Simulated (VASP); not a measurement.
# Ba2H3I (P-3m1) in VASP: further runs

Ba2H3I is run at these levels: PBEsol; tasks: single point, relaxation of cell and atoms.

All numbers are computed with VASP 6.6.1; they aren't measurements. Logs are shortened: lines on timing, memory, paths and dates and some standing lists are left out, and cuts for length are marked.

## 1. The cell of the first run

Symmetry: P-3m1, No. 164, trigonal system. Conventional cell: a = 3.953 Å, b = 3.953 Å, c = 6.432 Å, α = 90.00°, β = 90.00°, γ = 120.00°. Within 3.3 Å of Ba (site symmetry 3m) lie 7 H at 2.29 to 2.55 Å and 3 I at 3.09 Å and 3 Ba at 3.22 Å. H (site symmetry 3m) has 4 Ba at 2.29 to 2.48 Å and 3 H at 2.65 Å and 3 I at 2.95 Å within 3.0 Å. H (site symmetry -3m) has 6 Ba at 2.55 Å and 6 H at 2.65 Å and 2 I at 3.22 Å within 3.4 Å. Within 4.0 Å of I (site symmetry -3m) lie 8 H at 2.95 to 3.22 Å and 6 Ba at 3.09 Å and 6 I at 3.95 Å.

## 2. Single point, PBEsol

INCAR

```
PREC = Accurate ; ENCUT = 500
EDIFF = 1E-6 ; ISMEAR = 0
SIGMA = 0.01 ; LREAL = F
LASPH = T ; NELM = 120
ALGO = Normal ; ISIF = 2
LWAVE = F ; LCHARG = T
GGA = PS ; LELF = T
LVHAR = T ; NBANDS = 24
GGA_COMPAT = F
```

KPOINTS

```
regular mesh
0
Gamma
  6 6 2
```

POSCAR

```
Ba2H3I
1.0
    3.9533485924      0.0000000000      0.0000000000
   -1.9766742962      3.4237003110      0.0000000000
    0.0000000000      0.0000000000      6.4323381812
Ba H I
2 3 1
Direct
    0.6666666667      0.3333333333      0.6763435197
    0.3333333333      0.6666666667      0.3236564803
    0.6666666667      0.3333333333      0.2915340394
    0.3333333333      0.6666666667      0.7084659606
    0.0000000000      0.0000000000      0.5000000000
    0.0000000000      0.0000000000      0.0000000000
```

Potentials or basis: VASP PAW PBE potentials, release 64 (Ba_sv, H, I).

Launch:

```bash
cat potpaw_PBE.64/Ba_sv/POTCAR potpaw_PBE.64/H/POTCAR potpaw_PBE.64/I/POTCAR > POTCAR
mpirun -np 1 vasp_std > vasp.out
```

OUTCAR:

```text
PREC = Accurate
   ENCUT = 500
   EDIFF = 1E-6
   ISMEAR = 0
   LREAL = F
   LASPH = T
   NELM = 120
   ISIF = 2
   GGA = PS

 ion  position               nearest neighbor table
   1  0.667  0.333  0.676-   4 2.29   4 2.29   4 2.29   3 2.48   5 2.55   5 2.55   5 2.55   6 3.09
                             6 3.09   6 3.09   2 3.22   2 3.22   2 3.22   2 4.75   2 4.75   2 4.75
   2  0.333  0.667  0.324-   3 2.29   3 2.29   3 2.29   4 2.48   5 2.55   5 2.55   5 2.55   6 3.09
                             6 3.09   6 3.09   1 3.22   1 3.22   1 3.22   1 4.75   1 4.75   1 4.75
   3  0.667  0.333  0.292-   2 2.29   2 2.29   2 2.29   1 2.48
   4  0.333  0.667  0.708-   1 2.29   1 2.29   1 2.29   2 2.48
   5  0.000  0.000  0.500-   1 2.55   2 2.55   2 2.55   1 2.55   1 2.55   2 2.55
   6  0.000  0.000  0.000-   1 3.09   2 3.09   2 3.09   1 3.09   1 3.09   2 3.09

  LATTYP: Found a hexagonal cell.
 ALAT       =     3.9533485924
 C/A-ratio  =     1.6270607134

  Lattice vectors:

 A1 = (   3.9533485924,   0.0000000000,   0.0000000000)
 A2 = (  -1.9766742962,   3.4237003110,   0.0000000000)
 A3 = (   0.0000000000,   0.0000000000,   6.4323381812)

Analysis of symmetry for initial positions (statically):
=====================================================================
 Subroutine PRICEL returns:
 Original cell was already a primitive cell.

 Routine SETGRP: Setting up the symmetry group for a
 hexagonal supercell.

 Subroutine GETGRP returns: Found 12 space group operations
 (whereof 12 operations were pure point group operations)
 out of a pool of 24 trial point group operations.

The static configuration has the point symmetry D_3d.

Analysis of symmetry for dynamics (positions and initial velocities):
=====================================================================
 Subroutine PRICEL returns:
 Original cell was already a primitive cell.

 Routine SETGRP: Setting up the symmetry group for a
 hexagonal supercell.

 Subroutine GETGRP returns: Found 12 space group operations
 (whereof 12 operations were pure point group operations)
 out of a pool of 24 trial point group operations.

The dynamic configuration has the point symmetry D_3d.

 Subroutine INISYM returns: Found 12 space group operations
 (whereof 12 operations are pure point group operations),
 and found     1 'primitive' translations

----------------------------------------------------------------------------------------

                                     Primitive cell

  volume of cell :      87.0622

  direct lattice vectors                    reciprocal lattice vectors
     3.953348592  0.000000000  0.000000000     0.252950120  0.146040820  0.000000000
    -1.976674296  3.423700311  0.000000000     0.000000000  0.292081640  0.000000000
     0.000000000  0.000000000  6.432338181     0.000000000  0.000000000  0.155464463

  length of vectors
     3.953348592  3.953348592  6.432338181     0.292081639  0.292081640  0.155464463

  position of ions in fractional coordinates (direct lattice)
     0.666666667  0.333333333  0.676343520
     0.333333333  0.666666667  0.323656480
     0.666666667  0.333333333  0.291534039
     0.333333333  0.666666667  0.708465961
     0.000000000  0.000000000  0.500000000
     0.000000000  0.000000000  0.000000000

  ion indices of the primitive-cell ions
   primitive index   ion index
                 1           1
                 2           2
                 3           3
                 4           4
                 5           5
                 6           6

----------------------------------------------------------------------------------------

 KPOINTS: regular mesh

Automatic generation of k-mesh.
 Grid dimensions read from file:
 generate k-points for:    6    6    2

 Generating k-lattice:

  Cartesian coordinates                     Fractional coordinates (reciprocal lattice)
     0.042158353  0.024340137  0.000000000     0.166666667  0.000000000  0.000000000
     0.000000000  0.048680273  0.000000000     0.000000000  0.166666667  0.000000000
     0.000000000  0.000000000  0.077732231     0.000000000  0.000000000  0.500000000

  Length of vectors
     0.048680273  0.048680273  0.077732231

  Shift w.r.t. Gamma in fractional coordinates (k-lattice)
     0.000000000  0.000000000  0.000000000

 Subroutine IBZKPT returns following result:
 ===========================================

 Found     14 irreducible k-points:

 Following reciprocal coordinates:
            Coordinates               Weight
  0.000000  0.000000  0.000000      1.000000
  0.166667 -0.000000  0.000000      6.000000
  0.333333  0.000000  0.000000      6.000000
  0.500000 -0.000000  0.000000      3.000000
  0.166667  0.166667  0.000000      6.000000
  0.333333  0.166667  0.000000     12.000000
  0.333333  0.333333  0.000000      2.000000
  0.000000  0.000000  0.500000      1.000000
  0.166667 -0.000000  0.500000      6.000000
  0.333333  0.000000  0.500000      6.000000
[... 38 lines left out ...]
   EFERMI_NEDOS =   21; number of points for ismear=-14 and -15
   IALGO  =     38    algorithm
   IMIX   =      4    mixing-type and parameters
     AMIX     =   0.40;   BMIX     =  1.00
     AMIX_MAG =   1.60;   BMIX_MAG =  1.00
  volume/ion in A,a.u.               =      14.51        97.92
  Fermi-wavevector in a.u.,A,eV,Ry     =   1.147727  2.168890 17.922652  1.317278
  Thomas-Fermi vector in A             =   2.284406
   LORBIT       =      0    0 simple, 1 ext, 2 COOP (PROOUT), +10 PAW based schemes
   GGA     = PS    functional components
   LHFCALC =     F    Hartree Fock is set to
   AEXX    =    0.0000 exact exchange contribution
   IVDW    =     0    specifies the selected vdW correction
   LEPSILON=     F    determine dielectric tensor
   LRPA    =     F    only Hartree local field effects (RPA)
 non-spin polarized calculation
 Gauss-broadening in eV      SIGMA  =   0.01
  energy-cutoff  :      500.00
  volume of cell :       87.06
 maximum number of plane-waves:      2232
 NGX is ok and might be reduce to    30
   NGX = 15   NGY = 15   NGZ = 23

 number of electron      29.9999997 magnetization

 Free energy of the ion-electron system (eV)
  ---------------------------------------------------
  ext. energy  EPLUGINS =         0.00000000
  ---------------------------------------------------
  free energy    TOTEN  =       -17.60289893 eV

  energy without entropy =      -17.60289893  energy(sigma->0) =      -17.60289893

 E-fermi :   5.3070     XC(G=0): -10.7805

 val. band max:        5.2583899355   @ k =   0.0000   0.0000   0.5000
 cond. band min:       7.0681347528   @ k =   0.0000   0.0000   0.5000
 fundamental gap:      1.8097448173
 Fermi energy:         5.3070447645

 k-point     1 :       0.0000    0.0000    0.0000
  band No.  band energies     occupation
      1     -21.6070      2.00000
      2     -20.7838      2.00000
      3      -9.7146      2.00000
      4      -6.3966      2.00000
      5      -6.3966      2.00000
      6      -6.2386      2.00000
[... 16 lines left out ...]
     23      11.2585      0.00000
     24      14.8002      0.00000

 k-point     2 :       0.1667   -0.0000    0.0000
  band No.  band energies     occupation
      1     -21.5184      2.00000
      2     -20.7862      2.00000
      3      -9.4945      2.00000
      4      -7.3149      2.00000
      5      -6.9928      2.00000
      6      -6.5724      2.00000
[... 16 lines left out ...]
     23      12.2291      0.00000
     24      12.6382      0.00000

 k-point     3 :       0.3333    0.0000    0.0000
  band No.  band energies     occupation
      1     -21.3060      2.00000
      2     -20.8222      2.00000
      3      -9.0854      2.00000
      4      -8.1109      2.00000
      5      -7.6737      2.00000
      6      -6.8554      2.00000
[... 16 lines left out ...]
     23      12.7656      0.00000
     24      13.0088      0.00000
[... 244 lines left out ...]
 k-point    13 :       0.3333    0.1667    0.5000
  band No.  band energies     occupation
      1     -21.1487      2.00000
      2     -20.8890      2.00000
      3      -9.1116      2.00000
      4      -8.3084      2.00000
      5      -7.4021      2.00000
      6      -7.3163      2.00000
[... 16 lines left out ...]
     23      13.4207      0.00000
     24      13.9204      0.00000

 k-point    14 :       0.3333    0.3333    0.5000
  band No.  band energies     occupation
      1     -20.9955      2.00000
      2     -20.9955      2.00000
      3      -8.7099      2.00000
      4      -8.1185      2.00000
      5      -8.1185      2.00000
      6      -7.9202      2.00000
[... 16 lines left out ...]
     23      13.1680      0.00000
     24      13.3398      0.00000

------------------------ aborting loop because EDIFF is reached ----------------------------------------

  FORCE on cell =-STRESS in cart. coord.  units (eV):
  Direction    XX          YY          ZZ          XY          YZ          ZX
  --------------------------------------------------------------------------------------
  -------------------------------------------------------------------------------------
  Total       17.9463727     17.9463727     18.1980302      0.0000000      0.0000000      0.0000000
  in kB      330.2611907    330.2611907    334.8923613      0.0000000      0.0000000      0.0000000
  external PRESSURE =     331.8049142 kB  Pullay stress =       0.0000000 kB

 VOLUME and BASIS-vectors are now :
 -----------------------------------------------------------------------------
  energy-cutoff  :      500.00
  volume of cell :       87.06
      direct lattice vectors                 reciprocal lattice vectors
     3.953348592  0.000000000  0.000000000     0.252950120  0.146040820  0.000000000
    -1.976674296  3.423700311  0.000000000     0.000000000  0.292081640  0.000000000
     0.000000000  0.000000000  6.432338181     0.000000000  0.000000000  0.155464463

 POSITION                                       TOTAL-FORCE (eV/Angst)
 -----------------------------------------------------------------------------------
      1.97667      1.14123      4.35047         0.000000      0.000000      0.290342
     -0.00000      2.28247      2.08187        -0.000000      0.000000     -0.290342
      1.97667      1.14123      1.87525         0.000000      0.000000     -0.038497
     -0.00000      2.28247      4.55709        -0.000000     -0.000000      0.038497
      0.00000      0.00000      3.21617        -0.000000      0.000000      0.000000
      0.00000      0.00000      0.00000        -0.000000      0.000000      0.000000
 -----------------------------------------------------------------------------------
    total drift:                                0.000000     -0.000000      0.000000

  FREE ENERGIE OF THE ION-ELECTRON SYSTEM (eV)
  ---------------------------------------------------
  free  energy   TOTEN  =       -17.6028989275 eV

  energy  without entropy=      -17.6028989275  energy(sigma->0) =      -17.60289893
```

Wall time 31 s (1 thread of Intel Xeon 8481C, shared host); peak memory 0.21 GiB.

What came out:

```
Free energy            : -17.6029 eV
Pressure               : 33.2 GPa
Largest force          : 0.290 eV/Å
Band gap on the k mesh : 1.81 eV
```

Forces in eV/Å, atoms in the order of the input:
```
Ba   0.000  0.000  0.290
Ba   0.000  0.000 -0.290
H    0.000  0.000 -0.038
H    0.000  0.000  0.038
H    0.000  0.000  0.000
I    0.000  0.000  0.000
```

Caveat: the k points lie up to 0.49 Å⁻¹ apart; the PAW data sets were made with another functional, which shifts forces and pressure a little; spin-orbit coupling is left out, which moves the levels of the heavy elements. A k mesh can miss the band edges.

## 3. Relaxation of cell and atoms, PBEsol, target pressure 40 GPa, at which the enthalpy is minimised

This run uses another cell than the first one, of 24.12 Å³/atom.

INCAR

```
PREC     = Accurate       # precision mode
ENCUT    = 500            # plane-wave cutoff, eV
EDIFF    = 1E-7           # SCF threshold, eV
ISMEAR   = 0              # smearing method
SIGMA    = 0.01           # smearing width, eV
LREAL    = F              # projectors in reciprocal space
LASPH    = T              # aspherical terms in the spheres
NELM     = 120            # most SCF steps
ALGO     = Normal         # electronic algorithm
ISIF     = 3              # what is computed and relaxed
LWAVE    = F              # write WAVECAR
LCHARG   = F              # write CHGCAR
GGA      = PS             # functional
IBRION   = 2              # ionic algorithm
NSW      = 80             # ionic steps
EDIFFG   = -0.02          # ionic threshold
PSTRESS  = 400.0        
GGA_COMPAT= F            
NELMIN   = 4
```

KPOINTS is that of step 2.

POSCAR

```
Ba2H3I
1.0
    4.5364030000      0.0000000000      0.0000000000
   -2.2682015000      3.9286402398      0.0000000000
    0.0000000000      0.0000000000      8.1195540000
Ba H I
2 3 1
Direct
    0.6666666667      0.3333333333      0.6847190000
    0.3333333333      0.6666666667      0.3152810000
    0.6666666667      0.3333333333      0.3561010000
    0.3333333333      0.6666666667      0.6438990000
    0.0000000000      0.0000000000      0.5000000000
    0.0000000000      0.0000000000      0.0000000000
```

Potentials or basis: VASP PAW PBE potentials, release 64 (Ba_sv, H, I).

Launch:

```bash
cat potpaw_PBE.64/Ba_sv/POTCAR potpaw_PBE.64/H/POTCAR potpaw_PBE.64/I/POTCAR > POTCAR
mpirun -np 1 vasp_std > vasp.out
```

It took 8.8 min on 1 thread of Intel Xeon (Emerald Rapids), shared host; peak memory 0.31 GiB.

Results (log left out):

* Free energy: -16.7510 eV
* Relaxed volume: 13.88 Å³/atom
* Relaxed cell: a = 3.900 Å, b = 3.900 Å, c = 6.323 Å, α = 90.00°, β = 90.00°, γ = 120.00°
* Space group after relaxing (to 0.1 Å): P-3m1 (No. 164)
* Energy change on relaxing (the run minimises the enthalpy): +745.6 meV/atom
* Ionic steps: 22
* Pressure after relaxing: 40.0 GPa
* Largest force after relaxing: 0.007 eV/Å
* Band gap on the k mesh: 1.57 eV

Forces on the atoms (eV/Å):
```
Ba   0.000  0.000 -0.001
Ba   0.000  0.000  0.001
H    0.000  0.000  0.007
H    0.000  0.000 -0.007
H    0.000  0.000  0.000
I    0.000  0.000  0.000
```

Stress tensor (GPa, compression positive):
```
39.93  0.00  0.00
 0.00 39.93  0.00
 0.00  0.00 40.05
```

Step by step:
| step | energy change (eV) | largest force (eV/Å) | pressure (GPa) | volume (Å³) |
| --- | --- | --- | --- | --- |
| 1 | 0.0000 | 0.0443 | -1.60 | 144.71 |
| 2 | 30.4425 | 2.9162 | 262.47 | 49.19 |
| 3 | 2.9949 | 0.6042 | 30.44 | 91.50 |
| 4 | 3.7763 | 0.7171 | 36.63 | 87.76 |
| 5 | 4.2105 | 0.7783 | 40.06 | 85.94 |
| 6 | 4.2018 | 0.5269 | 40.05 | 85.78 |
| 7 | 4.2293 | 0.5080 | 40.18 | 85.60 |
| 8 | 4.1584 | 0.3020 | 39.41 | 85.71 |
| 9 | 4.0119 | 0.5648 | 37.23 | 86.03 |
| 10 | 4.0823 | 0.5891 | 37.70 | 85.66 |
| 11 | 4.3024 | 0.6725 | 39.15 | 84.57 |
| 12 | 4.7965 | 0.9089 | 42.40 | 82.36 |
| 13 | 4.6912 | 0.6926 | 41.58 | 82.59 |
| 14 | 4.5418 | 0.3098 | 40.04 | 83.03 |
| 15 | 4.5350 | 0.2867 | 39.95 | 83.05 |
| 16 | 4.5477 | 0.1618 | 40.25 | 82.99 |
| 17 | 4.5630 | 0.0330 | 40.54 | 82.92 |
| 18 | 4.5656 | 0.0312 | 40.58 | 82.91 |
| 19 | 4.4711 | 0.0355 | 39.88 | 83.29 |
| 20 | 4.4749 | 0.0353 | 39.89 | 83.27 |
| 21 | 4.4745 | 0.0279 | 39.90 | 83.27 |
| 22 | 4.4736 | 0.0066 | 39.97 | 83.27 |

Final structure:
```
Ba H I
1.0
     3.89972    0.00000    0.00000
    -1.94986    3.37725    0.00000
     0.00000    0.00000    6.32291
Ba H I
2 3 1
Direct
  0.66667 0.33333 0.67692
  0.33333 0.66667 0.32308
  0.66667 0.33333 0.28261
  0.33333 0.66667 0.71739
  0.00000 0.00000 0.50000
  0.00000 0.00000 0.00000
```

Levels at points of the mesh, in eV from the valence-band top:
| k point | band 13 | band 14 | band 15 | band 16 | band 17 | band 18 |
| --- | --- | --- | --- | --- | --- | --- |
| (0.00, 0.00, 0.00) | -2.28 | -1.70 | -0.74 | 2.24 | 2.24 | 2.28 |
| (0.50, 0.00, 0.00) | -3.08 | -0.52 | -0.16 | 3.44 | 4.85 | 5.00 |
| (0.00, 0.00, 0.50) | -2.54 | -0.92 | 0.00 | 1.57 | 1.57 | 2.68 |
| (0.50, 0.00, 0.50) | -2.63 | -2.05 | -0.22 | 2.71 | 2.92 | 4.43 |

Caveat: the cell is relaxed towards a set pressure, so the run minimises the enthalpy, not the energy; the volume moved by over 15 % at a fixed basis, so the end points are rough; the PAW data sets were made with another functional, which shifts forces and pressure a little; spin-orbit coupling is left out, which moves the levels of the heavy elements. A k mesh can miss the band edges.

## 4. Single point, PBEsol

This run uses another cell than the first one, of 22.48 Å³/atom.

INCAR

```
SYSTEM = Ba2H3I
ALGO = Normal
EDIFF = 1E-6
ENCUT = 500
GGA = PS
GGA_COMPAT = .False.
ISIF = 2
ISMEAR = 0
LASPH = .True.
LCHARG = .False.
LREAL = .False.
LWAVE = .False.
NBANDS = 24
NELM = 120
PREC = Accurate
SIGMA = 0.01
```

KPOINTS

```
k-points
0
Gamma
  6 6 2
  0 0 0
```

POSCAR

```
Ba2H3I
1.0
    4.4319812209      0.0000000000      0.0000000000
   -2.2159906105      3.8382083264      0.0000000000
    0.0000000000      0.0000000000      7.9292728112
Ba H I
2 3 1
Direct
    0.6666666667      0.3333333333      0.6854958508
    0.3333333333      0.6666666667      0.3145041492
    0.6666666667      0.3333333333      0.3572503210
    0.3333333333      0.6666666667      0.6427496790
    0.0000000000      0.0000000000      0.5000000000
    0.0000000000      0.0000000000      0.0000000000
```

Launch:

```bash
cat potpaw_PBE.64/Ba_sv/POTCAR potpaw_PBE.64/H/POTCAR potpaw_PBE.64/I/POTCAR > POTCAR
mpirun -np 1 vasp_std > vasp.out
```

It took 65 s on 1 thread of Intel Xeon (Emerald Rapids), shared host; peak memory 0.25 GiB.

It converged, with:

```yaml
Free_energy: -21.2606 eV
Pressure: 0.5 GPa
Largest_force: 0.058 eV/Å
Band_gap_on_the_k_mesh: 1.92 eV (least direct gap 2.34 eV)
```

Forces on the atoms (eV/Å):
```
Ba   0.000  0.000  0.058
Ba   0.000  0.000 -0.058
H    0.000  0.000 -0.024
H    0.000  0.000  0.024
H    0.000  0.000  0.000
I    0.000  0.000  0.000
```

Levels at points of the mesh, in eV from the valence-band top:
```csv
k point,band 13,band 14,band 15,band 16,band 17,band 18
"(0.00, 0.00, 0.00)",-2.46,-2.34,-0.05,2.44,2.53,2.53
"(0.50, 0.00, 0.00)",-2.52,-1.96,-1.74,2.66,3.11,3.38
"(0.00, 0.00, 0.50)",-2.49,-2.29,0.00,2.34,2.34,2.62
"(0.50, 0.00, 0.50)",-2.26,-2.22,-1.90,1.92,2.75,3.08
```

Caveat: the PAW data sets were made with another functional, which shifts forces and pressure a little; spin-orbit coupling is left out, which moves the levels of the heavy elements.

## 5. Summary

```csv
task,cell,gap on the mesh (eV),pressure (GPa),largest force (eV/Å)
single point,"a = 3.953, b = 3.953, c = 6.432 Å, angles 90.0, 90.0, 120.0°, 6 atoms, atomic positions A",1.81,33.2,0.29
relaxation of cell and atoms,"relaxed to 40 GPa from a = 4.536, b = 4.536, c = 8.120 Å, angles 90.0, 90.0, 120.0°, 6 atoms, atomic positions B",1.57,40.0,0.01
single point,"a = 4.432, b = 4.432, c = 7.929 Å, angles 90.0, 90.0, 120.0°, 6 atoms, atomic positions C",1.92,0.5,0.06
```

Alike in all rows: level PBEsol; potentials or basis VASP PAW PBE potentials, release 64 (Ba_sv, H, I); no spin polarisation; k mesh 6 × 6 × 2; cutoff (eV) 500; smearing gaussian 0.01 eV.

Caveats: some runs use coarse meshes; the PAW data sets were made with another functional, which shifts forces and pressure a little; spin-orbit coupling is left out, which moves the levels of the heavy elements; the cell is relaxed towards a set pressure, so the run minimises the enthalpy, not the energy (at least some runs); the volume moved by over 15 % at a fixed basis, so the end points are rough (at least some runs).

Absolute energies hang on the potentials; compare differences alone.
